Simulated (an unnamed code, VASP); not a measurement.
## HfO2 in two plane-wave programs

Aim: how closely do two programs agree when they are given the same cell, functional and k mesh? The cell is taken from a series of runs on this material, whose earlier steps may have relaxed, scaled, displaced or heated it; both programs get it as it stands.

Main program and level: unnamed code; plane waves, with VASP 6.6.1 beside it; PBEsol.

## Step 1: The starting structure

The structure is orthorhombic, space group Immm (No. 71). Conventional cell: a = 3.496 Å, b = 3.614 Å, c = 5.052 Å, α = 90.00°, β = 90.00°, γ = 90.00°. O has 4 Hf at 2.16 to 2.20 Å nearest. Hf has 8 O at 2.16 to 2.20 Å nearest. Farther neighbours and most contacts between anions are not listed.

As a file:

```cif
data_structure
_symmetry_space_group_name_H-M 'Immm'
_symmetry_Int_Tables_number 71
_cell_length_a 3.4957
_cell_length_b 3.6137
_cell_length_c 5.0523
_cell_angle_alpha 90.000
_cell_angle_beta 90.000
_cell_angle_gamma 90.000
_cell_volume 63.82
loop_
_atom_site_label
_atom_site_type_symbol
_atom_site_symmetry_multiplicity
_atom_site_Wyckoff_symbol
_atom_site_fract_x
_atom_site_fract_y
_atom_site_fract_z
_atom_site_occupancy
O1 O 4 j 0.50000 0.00000 0.25270 1
Hf1 Hf 2 a 0.00000 0.00000 0.00000 1
```

## Step 2: VASP: zone-centre phonons, PBEsol, pair 1

Second derivatives magnify differences that forces hide, and they need a tight electronic threshold.

Lines of VASP's logs that name or quote its potential files are left out.

Contents of INCAR:

```
SYSTEM = HfO2
PREC = Accurate
ENCUT = 600
EDIFF = 1E-08
NELM = 120
ISMEAR = 0
SIGMA = 0.01
LREAL = .FALSE.
ALGO = Normal
GGA = PS
NBANDS = 17
LASPH = .TRUE.
LORBIT = 11
LWAVE = .FALSE.
LCHARG = .FALSE.
ISIF = 2
IBRION = 8
GGA_COMPAT = .FALSE.
EFERMI = MIDGAP
KPAR = 2
```

Contents of POSCAR:

```
HfO2
1.0
   -0.0417403976      2.5135497610      2.5261519766
    2.5135497610     -0.0417403976      2.5261519766
    2.4718093634      2.4718093634      0.0000000000
O Hf
2 1
Direct
    0.2526966895      0.2526966895      0.2473033105
    0.7473033105      0.7473033105      0.7526966895
    0.0000000000      0.0000000000      0.0000000000
```

Contents of KPOINTS:

```
Automatic mesh
0
Gamma
8 8 8
0 0 0
```

PAW data sets: O and Hf_pv (PBE family, release 64).

On the command line:

```bash
$ mpirun -np 2 vasp_std
```

Numbers of over 12 decimals in the logs are rounded to 6 here.

What it wrote:

```text
[banner, memory and clock lines left out]
running    2 mpi-ranks, on    1 nodes
 distrk:  each k-point on    1 cores,    2 groups
 distr:  one band on    1 cores,    1 groups

 POSCAR found type information on POSCAR O Hf
 POSCAR found :  2 types and       3 ions
|                                                                             |
|               ----> ADVICE to this user running VASP <----                  |
|                                                                             |
|     You enforced a specific xc type in the INCAR file but a different       |
|     [... a line on the potential file left out ...]
|     I HOPE YOU KNOW WHAT YOU ARE DOING!                                     |
|                                                                             |

 LDA part: xc-table for (Slater+PW92), standard interpolation
 POSCAR, INCAR and KPOINTS ok, starting setup
 FFT: planning ... GRIDC
 FFT: planning ... GRID_SOFT
 FFT: planning ... GRID
 WAVECAR not read
 entering main loop
       N       E                     dE             d eps       ncg     rms          rms(c)
DAV:   1     0.101362742799E+03    0.10136E+03   -0.13844E+04  3230   0.143E+03
DAV:   2    -0.326818953381E+02   -0.13404E+03   -0.13033E+03  4229   0.314E+02
DAV:   3    -0.368262318366E+02   -0.41443E+01   -0.41327E+01  3792   0.504E+01
DAV:   4    -0.368498840409E+02   -0.23652E-01   -0.23646E-01  4188   0.416E+00
DAV:   5    -0.368500345573E+02   -0.15052E-03   -0.15051E-03  3861   0.306E-01    0.514E+01
DAV:   6    -0.318002764499E+02    0.50498E+01   -0.20446E+01  3349   0.324E+01    0.437E+01
DAV:   7    -0.316783031481E+02    0.12197E+00   -0.67886E-01  3694   0.708E+00    0.290E+01
DAV:   8    -0.316470975901E+02    0.31206E-01   -0.21937E-01  3314   0.451E+00    0.757E+00
DAV:   9    -0.316316002304E+02    0.15497E-01   -0.47340E-02  3386   0.191E+00    0.244E+00
DAV:  10    -0.316314663521E+02    0.13388E-03   -0.30320E-03  3847   0.431E-01    0.116E-01
DAV:  11    -0.316314582702E+02    0.80819E-05   -0.15423E-04  3840   0.106E-01    0.146E-01
DAV:  12    -0.316314623282E+02   -0.40580E-05   -0.23631E-05  3606   0.358E-02    0.336E-02
DAV:  13    -0.316314627817E+02   -0.45353E-06   -0.73401E-07  4084   0.738E-03    0.807E-03
DAV:  14    -0.316314628544E+02   -0.72700E-07   -0.47025E-08  3676   0.176E-03    0.752E-04
DAV:  15    -0.316314628493E+02    0.50998E-08   -0.52384E-09  2424   0.555E-04
   1 F= -.31631463E+02 E0= -.31631463E+02  d E =0.000000E+00
 Linear response reoptimize wavefunctions to high precision
DAV:   1    -0.316314628480E+02    0.13292E-08   -0.38566E-10  2330   0.161E-04
DAV:   2    -0.316314628479E+02    0.48658E-10   -0.20022E-11  1700   0.392E-05
 Linear response DOF=           4
 Linear response progress:
  Degree of freedom:   1/  4
       N       E                     dE             d eps       ncg     rms          rms(c)
RMM:   1    -0.374198762502E+00   -0.37420E+00    0.23337E-01 19318   0.378E+00
RMM:   2    -0.362881919194E+00    0.11317E-01   -0.10749E-02 13638   0.687E-01    0.703E-01
RMM:   3    -0.364238537229E+00   -0.13566E-02   -0.84277E-04 13153   0.181E-01    0.426E-01
RMM:   4    -0.366435628071E+00   -0.21971E-02   -0.70342E-04 13238   0.176E-01    0.452E-02
RMM:   5    -0.366185511181E+00    0.25012E-03   -0.34435E-05 15038   0.346E-02    0.281E-02
RMM:   6    -0.366149259372E+00    0.36252E-04   -0.15850E-06 16170   0.632E-03    0.257E-02
RMM:   7    -0.366145344528E+00    0.39148E-05   -0.96202E-08 15910   0.164E-03    0.127E-02
RMM:   8    -0.366142914847E+00    0.24297E-05   -0.76275E-08 15485   0.244E-03    0.685E-03
RMM:   9    -0.366145513366E+00   -0.25985E-05   -0.38037E-09 15838   0.369E-04    0.224E-03
RMM:  10    -0.366145921465E+00   -0.40810E-06   -0.11139E-09 16977   0.104E-04    0.547E-04
RMM:  11    -0.366145696636E+00    0.22483E-06   -0.21051E-09 17135   0.438E-05    0.545E-04
RMM:  12    -0.366145693785E+00    0.28509E-08   -0.96651E-09 17553   0.197E-05    0.545E-05
 first order change of Fermi-energy   0.56973E-04
 force on displaced ion       1 direction 1 : -11.460  -0.341  -0.003
 Linear response progress:
  Degree of freedom:   2/  4
       N       E                     dE             d eps       ncg     rms          rms(c)
RMM:   1    -0.374577542489E+00   -0.37458E+00    0.23063E-01  6910   0.378E+00
RMM:   2    -0.362877142206E+00    0.11700E-01   -0.11024E-02  5006   0.690E-01    0.712E-01
RMM:   3    -0.364231519778E+00   -0.13544E-02   -0.86545E-04  4748   0.182E-01    0.431E-01
RMM:   4    -0.366427415874E+00   -0.21959E-02   -0.71403E-04  4791   0.177E-01    0.456E-02
RMM:   5    -0.366181580340E+00    0.24584E-03   -0.34466E-05  5450   0.345E-02    0.285E-02
RMM:   6    -0.366136749271E+00    0.44831E-04   -0.16585E-06  5739   0.665E-03    0.244E-02
RMM:   7    -0.366135439609E+00    0.13097E-05   -0.88406E-08  5800   0.118E-03    0.233E-02
RMM:   8    -0.366128879883E+00    0.65597E-05   -0.18157E-07  5485   0.260E-03    0.125E-02
RMM:   9    -0.366133482712E+00   -0.46028E-05   -0.33230E-09  5620   0.101E-03    0.594E-03
RMM:  10    -0.366134230775E+00   -0.74806E-06    0.22363E-09  5990   0.198E-04    0.325E-03
RMM:  11    -0.366134583402E+00   -0.35263E-06    0.72614E-09  5934   0.132E-04    0.762E-04
RMM:  12    -0.366134507778E+00    0.75624E-07    0.20141E-08  6008   0.542E-05    0.681E-04
RMM:  13    -0.366134489284E+00    0.18494E-07    0.52447E-09  6190   0.312E-05    0.254E-05
RMM:  14    -0.366134492792E+00   -0.35083E-08    0.31466E-10  6025   0.116E-05    0.220E-05
 first order change of Fermi-energy  -0.16128E+00
 force on displaced ion       1 direction 3 :  -0.000  -0.000 -11.232
 Linear response progress:
  Degree of freedom:   3/  4
       N       E                     dE             d eps       ncg     rms          rms(c)
RMM:   1    -0.232940545571E+00   -0.23294E+00    0.22000E+00  6146   0.970E+00
RMM:   2    -0.225992342084E+00    0.69482E-02   -0.28403E-02  7687   0.115E+00    0.811E-01
RMM:   3    -0.225129974269E+00    0.86237E-03   -0.98804E-04  9476   0.157E-01    0.428E-01
RMM:   4    -0.224445076204E+00    0.68490E-03   -0.11712E-04 10243   0.666E-02    0.193E-01
RMM:   5    -0.224052512280E+00    0.39256E-03   -0.21897E-05 10222   0.339E-02    0.185E-02
RMM:   6    -0.224066890396E+00   -0.14378E-04   -0.30212E-06 10576   0.100E-02    0.160E-02
RMM:   7    -0.224069654228E+00   -0.27638E-05   -0.22296E-07 11487   0.248E-03    0.117E-02
RMM:   8    -0.224065592756E+00    0.40615E-05   -0.55704E-06  9927   0.117E-03    0.831E-04
RMM:   9    -0.224065029625E+00    0.56313E-06   -0.33115E-06 11771   0.402E-04    0.406E-04
RMM:  10    -0.224065464052E+00   -0.43443E-06   -0.21054E-06 10783   0.156E-04    0.439E-05
RMM:  11    -0.224065505803E+00   -0.41750E-07   -0.10606E-06 11442   0.669E-05    0.729E-05
RMM:  12    -0.224065518898E+00   -0.13095E-07   -0.63723E-07 11648   0.345E-05    0.314E-05
RMM:  13    -0.224065533243E+00   -0.14346E-07   -0.34597E-07 10785   0.216E-05    0.263E-05
RMM:  14    -0.224065537062E+00   -0.38187E-08   -0.18832E-07  8938   0.154E-05    0.916E-06
RMM:  15    -0.224065538901E+00   -0.18385E-08   -0.98290E-08  7898   0.128E-05    0.131E-06
 first order change of Fermi-energy  -0.20563E-03
 force on displaced ion       3 direction 1 :  -5.645  -0.862  -0.000
 Linear response progress:
  Degree of freedom:   4/  4
       N       E                     dE             d eps       ncg     rms          rms(c)
RMM:   1    -0.233144460508E+00   -0.23314E+00    0.22089E+00  4000   0.967E+00
RMM:   2    -0.225897292368E+00    0.72472E-02   -0.28961E-02  4861   0.116E+00    0.824E-01
RMM:   3    -0.225028345905E+00    0.86895E-03   -0.10159E-03  5875   0.159E-01    0.435E-01
RMM:   4    -0.224339085606E+00    0.68926E-03   -0.11942E-04  6277   0.676E-02    0.196E-01
RMM:   5    -0.223949051206E+00    0.39003E-03   -0.22458E-05  6330   0.344E-02    0.193E-02
RMM:   6    -0.223959168316E+00   -0.10117E-04   -0.30381E-06  6514   0.992E-03    0.169E-02
RMM:   7    -0.223963846437E+00   -0.46781E-05   -0.56783E-07  6801   0.341E-03    0.140E-02
RMM:   8    -0.223963731127E+00    0.11531E-06   -0.58638E-06  6521   0.114E-03    0.335E-03
RMM:   9    -0.223960678907E+00    0.30522E-05   -0.42113E-06  6587   0.655E-04    0.488E-04
RMM:  10    -0.223960935236E+00   -0.25633E-06   -0.29455E-06  6933   0.198E-04    0.736E-05
RMM:  11    -0.223961049453E+00   -0.11422E-06   -0.17010E-06  7363   0.828E-05    0.777E-05
RMM:  12    -0.223961088066E+00   -0.38613E-07   -0.94121E-07  7062   0.393E-05    0.623E-05
RMM:  13    -0.223961098352E+00   -0.10286E-07   -0.49008E-07  6889   0.244E-05    0.173E-05
RMM:  14    -0.223961099786E+00   -0.14346E-08   -0.27073E-07  6122   0.163E-05    0.779E-06
RMM:  15    -0.223961102907E+00   -0.31213E-08   -0.13583E-07  5007   0.128E-05    0.208E-06
RMM:  16    -0.223961102810E+00    0.97866E-10   -0.72684E-08  4410   0.112E-05    0.211E-06
 first order change of Fermi-energy   0.92101E-05
 force on displaced ion       3 direction 3 :  -0.000  -0.000  -5.685
 Linear response finished
```

Hardware: 2 MPI ranks of Intel Xeon 6975P-C (Granite Rapids), shared host.

OUTCAR, selected parts (step 2):

```text
ion  position               nearest neighbor table
   1  0.253  0.253  0.247-   3 2.16   3 2.16   3 2.20   3 2.20
   2  0.747  0.747  0.753-   3 2.16   3 2.16   3 2.20   3 2.20
   3  0.000  0.000  0.000-   2 2.16   1 2.16   2 2.16   1 2.16   2 2.20   2 2.20   1 2.20   1 2.20

  LATTYP: Found a body centered orthorhombic cell.
 ALAT       =     3.4956663253
 B/A-ratio  =     1.0337731528
 C/A-ratio  =     1.4453049814

 Subroutine GETGRP returns: Found  8 space group operations
 (whereof  8 operations were pure point group operations)

The static configuration has the point symmetry D_2h.

 Found     95 irreducible k-points:

   k-points           NKPTS =     95   k-points in BZ     NKDIM =     95   number of bands    NBANDS=     17

   dimension x,y,z NGX =    28 NGY =   28 NGZ =   28
   dimension x,y,z NGXF=    56 NGYF=   56 NGZF=   56

   ENCUT  =  600.0 eV  44.10 Ry    6.64 a.u.   7.12  7.12  6.98*2*pi/ulx,y,z

   NELECT =      22.0000    total number of electrons

 k-points in reciprocal lattice and weights: Automatic mesh
   0.00000000  0.00000000  0.00000000       0.002
   0.12500000  0.00000000  0.00000000       0.008
   0.25000000  0.00000000  0.00000000       0.008
   0.37500000  0.00000000  0.00000000       0.008
   0.50000000  0.00000000  0.00000000       0.004
   0.12500000  0.12500000  0.00000000       0.004
   0.25000000  0.12500000  0.00000000       0.008
   0.37500000  0.12500000  0.00000000       0.008
   0.50000000  0.12500000  0.00000000       0.008
[...]
0.25000000  0.25000000  0.50000000       0.004
  -0.25000000  0.25000000  0.50000000       0.004

 average (electrostatic) potential at core
       1 -69.4311       2 -69.4311       3 -36.8270

  Total       -0.3389986     -0.3389986     -0.8221909      0.4608294      0.0000000     -0.0000000
  in kB      -17.0201687    -17.0201687    -41.2798932     23.1369505      0.0000000     -0.0000000
  external PRESSURE =     -25.1067435 kB  Pullay stress =       0.0000000 kB

  energy-cutoff  :      600.00
  volume of cell :       31.91
      direct lattice vectors                 reciprocal lattice vectors
    -0.041740398  2.513549761  2.526151977    -0.195672495  0.195672495  0.197929501
     2.513549761 -0.041740398  2.526151977     0.195672495 -0.195672495  0.197929501
     2.471809363  2.471809363  0.000000000     0.202280972  0.202280972 -0.197929501

 POSITION                                       TOTAL-FORCE (eV/Angst)
 -----------------------------------------------------------------------------------
      1.23590      1.23590      1.27670        -0.000000     -0.000000     -0.017283
      3.70771      3.70771      3.77560         0.000000      0.000000      0.017283
      0.00000      0.00000      0.00000        -0.000000      0.000000     -0.000000
 -----------------------------------------------------------------------------------
    total drift:                               -0.000000     -0.000000     -0.000000

 Eigenvectors and eigenvalues of the dynamical matrix
 ----------------------------------------------------

   1 f  =   17.626079 THz   110.747923 2PiTHz  587.942724 cm-1    72.895574 meV
             X         Y         Z           dx          dy          dz
      1.235905  1.235905  1.276700     0.500000    0.500000    0.000000
      3.707714  3.707714  3.775603    -0.500000   -0.500000   -0.000000
      0.000000  0.000000  0.000000     0.000000   -0.000000    0.000000

   2 f  =   17.415788 THz   109.426624 2PiTHz  580.928160 cm-1    72.025880 meV
             X         Y         Z           dx          dy          dz
      1.235905  1.235905  1.276700    -0.500000    0.500000   -0.000000
      3.707714  3.707714  3.775603     0.500000   -0.500000    0.000000
      0.000000  0.000000  0.000000     0.000000   -0.000000    0.000000

   3 f  =   17.311341 THz   108.770363 2PiTHz  577.444178 cm-1    71.593921 meV
             X         Y         Z           dx          dy          dz
      1.235905  1.235905  1.276700    -0.000000    0.000000    0.707107
      3.707714  3.707714  3.775603     0.000000   -0.000000   -0.707107
      0.000000  0.000000  0.000000    -0.000000    0.000000    0.000000

   4 f  =    7.666201 THz    48.168162 2PiTHz  255.716943 cm-1    31.704846 meV
             X         Y         Z           dx          dy          dz
      1.235905  1.235905  1.276700     0.460547    0.460547    0.000000
      3.707714  3.707714  3.775603     0.460547    0.460547    0.000000
      0.000000  0.000000  0.000000    -0.275306   -0.275306   -0.000000

   5 f  =    7.157183 THz    44.969904 2PiTHz  238.737912 cm-1    29.599715 meV
             X         Y         Z           dx          dy          dz
      1.235905  1.235905  1.276700    -0.000000   -0.000000    0.651165
      3.707714  3.707714  3.775603    -0.000000   -0.000000    0.651165
      0.000000  0.000000  0.000000     0.000000    0.000000   -0.389830

   6 f  =    6.552412 THz    41.170021 2PiTHz  218.564949 cm-1    27.098588 meV
             X         Y         Z           dx          dy          dz
      1.235905  1.235905  1.276700     0.460286   -0.460286   -0.000000
      3.707714  3.707714  3.775603     0.460286   -0.460286    0.000000
      0.000000  0.000000  0.000000    -0.276177    0.276177   -0.000000

   7 f/i=    0.000586 THz     0.003679 2PiTHz    0.019532 cm-1     0.002422 meV
             X         Y         Z           dx          dy          dz
      1.235905  1.235905  1.276700    -0.000000   -0.000000    0.275651
      3.707714  3.707714  3.775603    -0.000000   -0.000000    0.275651
      0.000000  0.000000  0.000000    -0.000000   -0.000000    0.920887

   8 f/i=    0.004689 THz     0.029459 2PiTHz    0.156395 cm-1     0.019390 meV
             X         Y         Z           dx          dy          dz
      1.235905  1.235905  1.276700     0.194671    0.194671    0.000000
      3.707714  3.707714  3.775603     0.194671    0.194671    0.000000
      0.000000  0.000000  0.000000     0.651311    0.651311    0.000000

   9 f/i=    0.004757 THz     0.029886 2PiTHz    0.158660 cm-1     0.019671 meV
             X         Y         Z           dx          dy          dz
      1.235905  1.235905  1.276700     0.195287   -0.195287   -0.000000
      3.707714  3.707714  3.775603     0.195287   -0.195287   -0.000000
      0.000000  0.000000  0.000000     0.650942   -0.650942   -0.000000

 ELASTIC MODULI CONTR FROM IONIC RELAXATION (kBar)
 Direction    XX          YY          ZZ          XY          YZ          ZX
 --------------------------------------------------------------------------------
 XX          -9.2365     -9.2365     -5.2347    -51.1182     -0.0000     -0.0000
 YY          -9.2365     -9.2365     -5.2347    -51.1182     -0.0000     -0.0000
 ZZ          -5.2347     -5.2347     -2.9668    -28.9710     -0.0000      0.0000
 XY         -51.1182    -51.1182    -28.9710   -282.9071     -0.0000      0.0000
 YZ          -0.0000     -0.0000     -0.0000     -0.0000   -296.2423    -97.8456
 ZX          -0.0000     -0.0000      0.0000      0.0000    -97.8456   -297.5261
 --------------------------------------------------------------------------------
```

[end of part 1 of 2]

[Lines on the potential files, build, host, timing and source positions are cut from VASP's logs without a mark.]

[Logs are printed without paths, hosts, clocks, repeated set-up lines and the standing remarks that a program may print on its own settings, such as how far it seeks lower states.]

[Hosts, paths, dates, database ids (printed as entryN), source tags and the programs' standing remarks are cut or masked in the printed files.]

[VASP runs that did not converge can be left out without a line of their own.]
